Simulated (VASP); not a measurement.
# BaBi with LDA: from relaxation to properties, part 2 of 2

What structure does BaBi take at this level, and what are its properties? The cell is invented: it takes the structure of a Materials Project entry for SbPb (space group 65 there), with all of its atoms replaced by other elements, volume scaled by an estimate. It may not be a known or stable phase.

VASP 6.6.1, plane waves and PAW; the level of theory is named at each step.

Still holding for the runs below: This run has no spin polarisation. Its electron count is odd, so without a moment it is a metal by construction. The k-mesh is coarse for a metal.

So far. Step 5 (Band structure (LDA)): There is no gap at this level. Step 6 (Total and projected DOS (LDA)): The finer mesh and the other smearing move the Fermi level by +0.18 eV from the 6×6×5 run, one measure of the sampling error in the zero of the bands above. Of the states within 0.3 eV of the Fermi level, the largest shares in the PAW spheres are Bi p 32 % and Ba d 13 %. The rest lies in smaller channels or between the spheres.

## 7. Band structure (LDA + SOC)

This step: LDA, spin-orbit coupling; plane waves and PAW (Bi_d, Ba_sv); invented cell (VASP 6.6.1).

The mesh alone shows little of the dispersion and can miss band extrema, so KPOINTS_OPT adds a path through the symmetry points after the self-consistent cycle. Spin-orbit coupling needs spinors and the noncollinear program, where each band holds one electron.

The input, INCAR:

```
SYSTEM = BaBi
PREC = Accurate
ENCUT = 400
EDIFF = 1E-06
NELM = 100
ISMEAR = 0
SIGMA = 0.05
LREAL = .FALSE.
ALGO = Normal
GGA = CA
LNONCOLLINEAR = .TRUE.
MAGMOM = 0 0 0 0 0 0
NBANDS = 36
GGA_COMPAT = .FALSE.
LASPH = .TRUE.
LSORBIT = .TRUE.
LORBIT = 11
LWAVE = .FALSE.
LCHARG = .FALSE.
```

The input, POSCAR:

```
BaBi
1.0
    3.9446614500      0.0000000000      0.0000000000
    0.0000000000      3.9446614500      0.0000000000
    0.0000000000      0.0000000000      4.6651059000
Bi Ba
1 1
Direct
    0.5000000000      0.5000000000      0.5000000000
    0.0000000000      0.0000000000      0.0000000000
```

The input, KPOINTS:

```
Automatic mesh
0
Gamma
5 5 4
0 0 0
```

The input, KPOINTS_OPT:

```
Line mode
16
Line-mode
Reciprocal
  0.00000000   0.00000000   0.00000000 GAMMA
  0.00000000   0.50000000   0.00000000 X

  0.00000000   0.50000000   0.00000000 X
  0.50000000   0.50000000   0.00000000 M

  0.50000000   0.50000000   0.00000000 M
  0.00000000   0.00000000   0.00000000 GAMMA

  0.00000000   0.00000000   0.00000000 GAMMA
  0.00000000   0.00000000   0.50000000 Z

  0.00000000   0.00000000   0.50000000 Z
  0.00000000   0.50000000   0.50000000 R

  0.00000000   0.50000000   0.50000000 R
  0.50000000   0.50000000   0.50000000 A

  0.50000000   0.50000000   0.50000000 A
  0.00000000   0.00000000   0.50000000 Z

  0.00000000   0.50000000   0.00000000 X
  0.00000000   0.50000000   0.50000000 R

  0.50000000   0.50000000   0.00000000 M
  0.50000000   0.50000000   0.50000000 A
```

PAW data sets: Bi_d and Ba_sv (LDA family, release 64).

Command:

```sh
$ mpirun -np 1 vasp_ncl
```

The job ended after 2.4 min (1 MPI rank of AMD EPYC 9R45, shared host; peak memory 0.23 GiB).

LASPH is switched on together with spin-orbit coupling, so the change from the scalar run holds both.

Numbers from this step:

```yaml
scf_cycles: 12
bands: 36
irreducible_k_points: 18
free_energy_toten: -9.611 eV
energy_at_zero_smearing: -9.609 eV
fermi_energy: 4.598 eV
pressure: 0.2075 GPa
```

On-site spin-orbit energy by atom:

```
atom  on-site spin-orbit energy (eV)
 Bi1                           -1.73
 Ba2                           -0.43
```

The electronic bands at the labelled points (eV, zero at the Fermi level; # counts the bands kept):

```
          point     #1     #2     #3     #4     #5     #6    #7    #8
              Γ  -0.86  -0.86   0.07   0.07   0.42   0.42  1.26  1.26
0.47 of the way  -1.98  -1.98  -0.66  -0.66   0.53   0.53  1.24  1.24
              X  -3.58  -3.58  -1.37  -1.37   0.76   0.76  1.10  1.10
0.47 of the way  -2.97  -2.97  -1.03  -1.03  -0.27  -0.27  1.94  1.94
              M  -2.27  -2.27  -1.22  -1.22   0.81   0.81  1.11  1.11
0.47 of the way  -2.23  -2.23  -0.99  -0.99  -0.28  -0.28  2.05  2.05
              Γ  -0.86  -0.86   0.07   0.07   0.42   0.42  1.26  1.26
0.53 of the way  -2.61  -2.61   0.13   0.13   0.56   0.56  1.29  1.29
              Z  -3.49  -3.49  -0.17  -0.17   0.70   0.70  0.85  0.85
0.53 of the way  -2.56  -2.56  -1.20  -1.20   1.01   1.01  1.32  1.32
              R  -2.25  -2.25  -1.08  -1.08   0.53   0.53  2.15  2.15
0.47 of the way  -2.76  -2.76  -1.80  -1.80  -0.83  -0.83  2.07  2.07
              A  -3.52  -3.52  -2.49  -2.49  -2.43  -2.43  4.38  4.38
0.47 of the way  -2.54  -2.54  -1.59  -1.59  -0.51  -0.51  2.53  2.53
              Z  -3.49  -3.49  -0.17  -0.17   0.70   0.70  0.85  0.85
      jump to X  -3.58  -3.58  -1.37  -1.37   0.76   0.76  1.10  1.10
0.47 of the way  -3.06  -3.06  -1.28  -1.28   1.01   1.01  1.24  1.24
              R  -2.25  -2.25  -1.08  -1.08   0.53   0.53  2.15  2.15
      jump to M  -2.27  -2.27  -1.22  -1.22   0.81   0.81  1.11  1.11
0.47 of the way  -2.91  -2.91  -1.91  -1.91  -1.36  -1.36  2.00  2.00
              A  -3.52  -3.52  -2.49  -2.49  -2.43  -2.43  4.38  4.38
```

Of the projections kept (Bi, Ba), the largest for each band there; the rest of the weight can lie on other orbitals:

```
point       #1       #2       #3       #4       #5       #6       #7       #8
    Γ  Bi 0.92  Bi 0.92  Ba 0.90  Ba 0.90  Ba 0.96  Ba 0.96  Bi 0.92  Bi 0.92
    X  Bi 0.78  Bi 0.78  Bi 0.67  Bi 0.67  Bi 0.60  Bi 0.60  Ba 0.97  Ba 0.97
    M  Bi 0.88  Bi 0.88  Bi 0.86  Bi 0.86  Bi 0.99  Bi 0.99  Ba 0.87  Ba 0.87
    Γ  Bi 0.92  Bi 0.92  Ba 0.90  Ba 0.90  Ba 0.96  Ba 0.96  Bi 0.92  Bi 0.92
    Z  Bi 0.71  Bi 0.71  Bi 0.74  Bi 0.74  Ba 0.99  Ba 0.99  Bi 0.62  Bi 0.62
    R  Bi 0.82  Bi 0.82  Bi 0.79  Bi 0.79  Ba 0.94  Ba 0.94  Bi 0.99  Bi 0.99
```

There is no gap at this level.

## 8. Volume scan with LDA, volume scale 0.94

This step: LDA; plane waves and PAW (Bi_d, Ba_sv); invented cell (VASP 6.6.1).

An equation of state needs energies on both sides of the minimum, all on one mesh and cutoff.

The input, INCAR:

```
SYSTEM = BaBi
PREC = Accurate
ENCUT = 400
EDIFF = 1E-06
NELM = 100
ISMEAR = 0
SIGMA = 0.05
LREAL = .FALSE.
ALGO = Normal
GGA = CA
NBANDS = 18
LORBIT = 11
LWAVE = .FALSE.
LCHARG = .FALSE.
ISIF = 2
```

The input, POSCAR:

```
BaBi
1.0
    3.8641355600      0.0000000000      0.0000000000
    0.0000000000      3.8641355600      0.0000000000
    0.0000000000      0.0000000000      4.5698729353
Bi Ba
1 1
Direct
    0.5000000000      0.5000000000      0.5000000000
    0.0000000000      0.0000000000      0.0000000000
```

The input, KPOINTS:

```
Automatic mesh
0
Gamma
6 6 5
0 0 0
```

Command:

```sh
$ mpirun -np 1 vasp_std
```

Elapsed: 7.8 s, on 1 MPI rank; peak memory 0.13 GiB.

The scan keeps the cell's shape and the fractional positions fixed.

Numbers from this step:

| Property | Result |
| --- | --- |
| SCF cycles | 11 |
| bands | 18 |
| irreducible k-points | 30 |
| free energy (TOTEN) | -8.474 eV |
| energy at zero smearing | -8.473 eV |
| Fermi energy | 5.074 eV |
| pressure | 2.589 GPa |

The pressure here is 2.59 GPa.

## 9. Volume scan with LDA, volume scale 0.96

INCAR is that of step 8.

The input, POSCAR:

```
BaBi
1.0
    3.8913486789      0.0000000000      0.0000000000
    0.0000000000      3.8913486789      0.0000000000
    0.0000000000      0.0000000000      4.6020561994
Bi Ba
1 1
Direct
    0.5000000000      0.5000000000      0.5000000000
    0.0000000000      0.0000000000      0.0000000000
```

KPOINTS is that of step 8.

Command:

```sh
$ mpirun -np 1 vasp_std
```

It took 8 s on 1 MPI rank; peak memory 0.13 GiB.

Numbers from this step:

```yaml
free_energy_toten: -8.494 eV
energy_at_zero_smearing: -8.492 eV
fermi_energy: 4.893 eV
pressure: 1.625 GPa
```

The pressure falls from 2.59 to 1.62 GPa.

The run ends at a pressure of 1.62 GPa.

## 10. Volume scan with LDA, volume scale 0.98

INCAR is that of step 9.

The input, POSCAR:

```
BaBi
1.0
    3.9181864144      0.0000000000      0.0000000000
    0.0000000000      3.9181864144      0.0000000000
    0.0000000000      0.0000000000      4.6337955210
Bi Ba
1 1
Direct
    0.5000000000      0.5000000000      0.5000000000
    0.0000000000      0.0000000000      0.0000000000
```

KPOINTS is that of step 9.

Command:

```sh
$ mpirun -np 1 vasp_std
```

Wall time 8 s (1 MPI rank); peak memory 0.13 GiB.

The pressure falls from 1.62 to 0.76 GPa.

The run ends at a pressure of 0.76 GPa.

## 11. Volume scan with LDA, volume scale 1

INCAR is that of step 10.

The input, POSCAR:

```
BaBi
1.0
    3.9446614500      0.0000000000      0.0000000000
    0.0000000000      3.9446614500      0.0000000000
    0.0000000000      0.0000000000      4.6651059000
Bi Ba
1 1
Direct
    0.5000000000      0.5000000000      0.5000000000
    0.0000000000      0.0000000000      0.0000000000
```

KPOINTS is that of step 10.

Command:

```sh
$ mpirun -np 1 vasp_std
```

Run time: 7.8 s. Hardware: 1 MPI rank; peak memory 0.13 GiB.

The pressure falls from 0.76 to -0.02 GPa.

The run ends at a pressure of -0.02 GPa.

## 12. Volume scan with LDA, volume scale 1.02

INCAR is that of step 11.

The input, POSCAR:

```
BaBi
1.0
    3.9707857971      0.0000000000      0.0000000000
    0.0000000000      3.9707857971      0.0000000000
    0.0000000000      0.0000000000      4.6960015414
Bi Ba
1 1
Direct
    0.5000000000      0.5000000000      0.5000000000
    0.0000000000      0.0000000000      0.0000000000
```

KPOINTS is that of step 11.

Command:

```sh
$ mpirun -np 1 vasp_std
```

Elapsed: 7.6 s, on 1 MPI rank; peak memory 0.13 GiB.

The pressure falls from -0.02 to -0.71 GPa.

The run ends at a pressure of -0.71 GPa.

## 13. Volume scan with LDA, volume scale 1.04

INCAR is that of step 12.

The input, POSCAR:

```
BaBi
1.0
    3.9965708430      0.0000000000      0.0000000000
    0.0000000000      3.9965708430      0.0000000000
    0.0000000000      0.0000000000      4.7264959124
Bi Ba
1 1
Direct
    0.5000000000      0.5000000000      0.5000000000
    0.0000000000      0.0000000000      0.0000000000
```

KPOINTS is that of step 12.

Command:

```sh
$ mpirun -np 1 vasp_std
```

The job ended after 7.8 s (1 MPI rank; peak memory 0.13 GiB).

The pressure falls from -0.71 to -1.33 GPa.

The run ends at a pressure of -1.33 GPa.

## 14. Volume scan with LDA, volume scale 1.06

A prediction first. A parabola through the 6 pressures of evenly scaled cells so far, P = -0.02 -36.7 t +86 t² GPa with t = ln(V/V₁) and V₁ the volume at scale 1, gives -1.86 GPa at t = +0.0583.

INCAR is that of step 13.

The input, POSCAR:

```
BaBi
1.0
    4.0220273945      0.0000000000      0.0000000000
    0.0000000000      4.0220273945      0.0000000000
    0.0000000000      0.0000000000      4.7566017936
Bi Ba
1 1
Direct
    0.5000000000      0.5000000000      0.5000000000
    0.0000000000      0.0000000000      0.0000000000
```

KPOINTS is that of step 13.

Command:

```sh
$ mpirun -np 1 vasp_std
```

Wall time 7.8 s (1 MPI rank); peak memory 0.13 GiB.

The pressure falls from -1.33 to -1.88 GPa. The parabola predicted -1.86 GPa, +0.02 GPa off.

## 15. The series together

Times are for 1 MPI rank of AMD EPYC 9R45, shared host. The series side by side:

```
no.  volume scale  energy above the lowest point (meV/atom)  pressure (GPa)   time  memory (GiB)
  1          0.94                                     17.43           2.589  7.8 s          0.13
  2          0.96                                      7.59           1.625    8 s          0.13
  3          0.98                                      1.93          0.7592    8 s          0.13
  4             1                                         0        -0.01535  7.8 s          0.13
  5          1.02                                      1.39         -0.7062  7.6 s          0.13
  6          1.04                                      5.77          -1.327  7.8 s          0.13
  7          1.06                                     12.81          -1.883  7.8 s          0.13
```

## 16. Fit for LDA

This step: Birch-Murnaghan fit, LDA; plane waves and PAW; invented cell (VASP 6.6.1).

Derived from the runs above.

This step gave:

```yaml
pressure_derivative_of_the_bulk_modulus: 4.601
r_m_s_error_of_the_fit: 2.26e-6 eV/atom
minimum_inside_the_sampled_range: yes
bulk_modulus: 36.52 GPa
equilibrium_volume_of_the_fit: 36.34 Å³/atom
```

Energy above the fitted minimum against volume:

```
volume (Å³/atom)  energy above the fitted minimum (eV/atom)
           34.12                                     0.0174
           34.84                                    0.00760
           35.57                                    0.00194
           36.30                                     1.0e-5
           37.02                                    0.00140
           37.75                                    0.00578
           38.47                                     0.0128
```

The fitted volume lies +0.13 % from the relaxed one. At a finite cutoff and mesh the minimum of the energy and the zero of the stress don't quite coincide, and the relaxation stops at a threshold.

## 17. Core-level energies (LDA)

This step: LDA; plane waves and PAW (Bi_d, Ba_sv); invented cell (VASP 6.6.1).

ICORELEVEL = 1 prints the core eigenvalues in the potential of the ground state.

Edit INCAR of step 14 so:

```diff
@@ -14,2 +14,2 @@
 LCHARG = .FALSE.
-ISIF = 2
+ICORELEVEL = 1
```

The input, POSCAR:

```
BaBi
1.0
    3.9446614500      0.0000000000      0.0000000000
    0.0000000000      3.9446614500      0.0000000000
    0.0000000000      0.0000000000      4.6651059000
Bi Ba
1 1
Direct
    0.5000000000      0.5000000000      0.5000000000
    0.0000000000      0.0000000000      0.0000000000
```

KPOINTS is that of step 14.

Command:

```sh
$ mpirun -np 1 vasp_std
```

Wall time 8.2 s (1 MPI rank); peak memory 0.13 GiB.

These are scalar-relativistic Kohn-Sham levels of the ground state, with no core hole, so they are not binding energies.

This step gave:

- free energy (TOTEN): -8.509 eV
- energy at zero smearing: -8.507 eV
- Fermi energy: 4.552 eV
- pressure: -0.01535 GPa

Kohn-Sham core levels. Core levels, by row:

```
atom  shell  level below the Fermi level (eV)
 Bi1     1s                             89975
 Bi1     2s                             16176
 Bi1     2p                             13857
 Bi1     3s                              3903
 Bi1     3p                              3240
 Bi1     3d                              2572
 Bi1     4s                               891
 Bi1     4p                             673.2
 Bi1     4d                             423.9
 Bi1     4f                               148
 Bi1     5s                             151.8
 Bi1     5p                             90.25
 Ba2     1s                             37019
 Ba2     2s                              5854
 Ba2     2p                              5257
 Ba2     3s                              1231
 Ba2     3p                              1039
 Ba2     3d                             758.4
 Ba2     4s                             236.5
 Ba2     4p                             174.3
 Ba2     4d                             83.73
```

## 18. Results

```
relaxed volume                            : 36.30 Å³/atom
relaxed conventional cell a, b, c         : 3.945, 3.945, 4.665 Å
space group after relaxing, within 0.02 Å : P4/mmm (No. 123)
band gap                                  : none, a metal
DOS at the Fermi level                    : 1.03 states/eV/cell
band gap (LDA + SOC)                      : none, a metal
bulk modulus from the fit                 : 36.5 GPa
volume from the fit                       : 36.3 Å³/atom
shallowest level of the frozen cores      : Ba2 4d, 83.7 eV deep
```

What this shows: With LDA, BaBi relaxes to 36.30 Å³/atom in space group P4/mmm, comes out as a metal and has a bulk modulus of 36.5 GPa at fixed shape and positions, an upper bound. Band structure (LDA): Of the bands kept, 2 cross the Fermi level on this path. Band structure (LDA + SOC): Of the bands kept, 4 cross the Fermi level on this path (spinor bands, one electron each). LASPH was switched on together with spin-orbit coupling, so shifts put down to the coupling hold both changes. The k-sampling is coarse for a metal, so the Fermi level, pressures and the shape of the cell carry errors. With an odd electron count and no spin the cell is a metal by construction. No search among competing phases was made. All values are for a static lattice at zero temperature.

[Lines on the potential files, build, host, timing and source positions are cut from VASP's logs without a mark.]

[Logs are printed without paths, hosts, clocks, repeated set-up lines and the standing remarks that a program may print on its own settings, such as how far it seeks lower states.]

[Hosts, paths, dates, database ids (printed as entryN), source tags and the programs' standing remarks are cut or masked in the printed files.]

[A measured line is paired with the nearest computed mode of its activity, which favours agreement.]

[In band tables of VASP the shares of atoms and orbitals are scaled to a sum of 1 inside the atoms' spheres.]
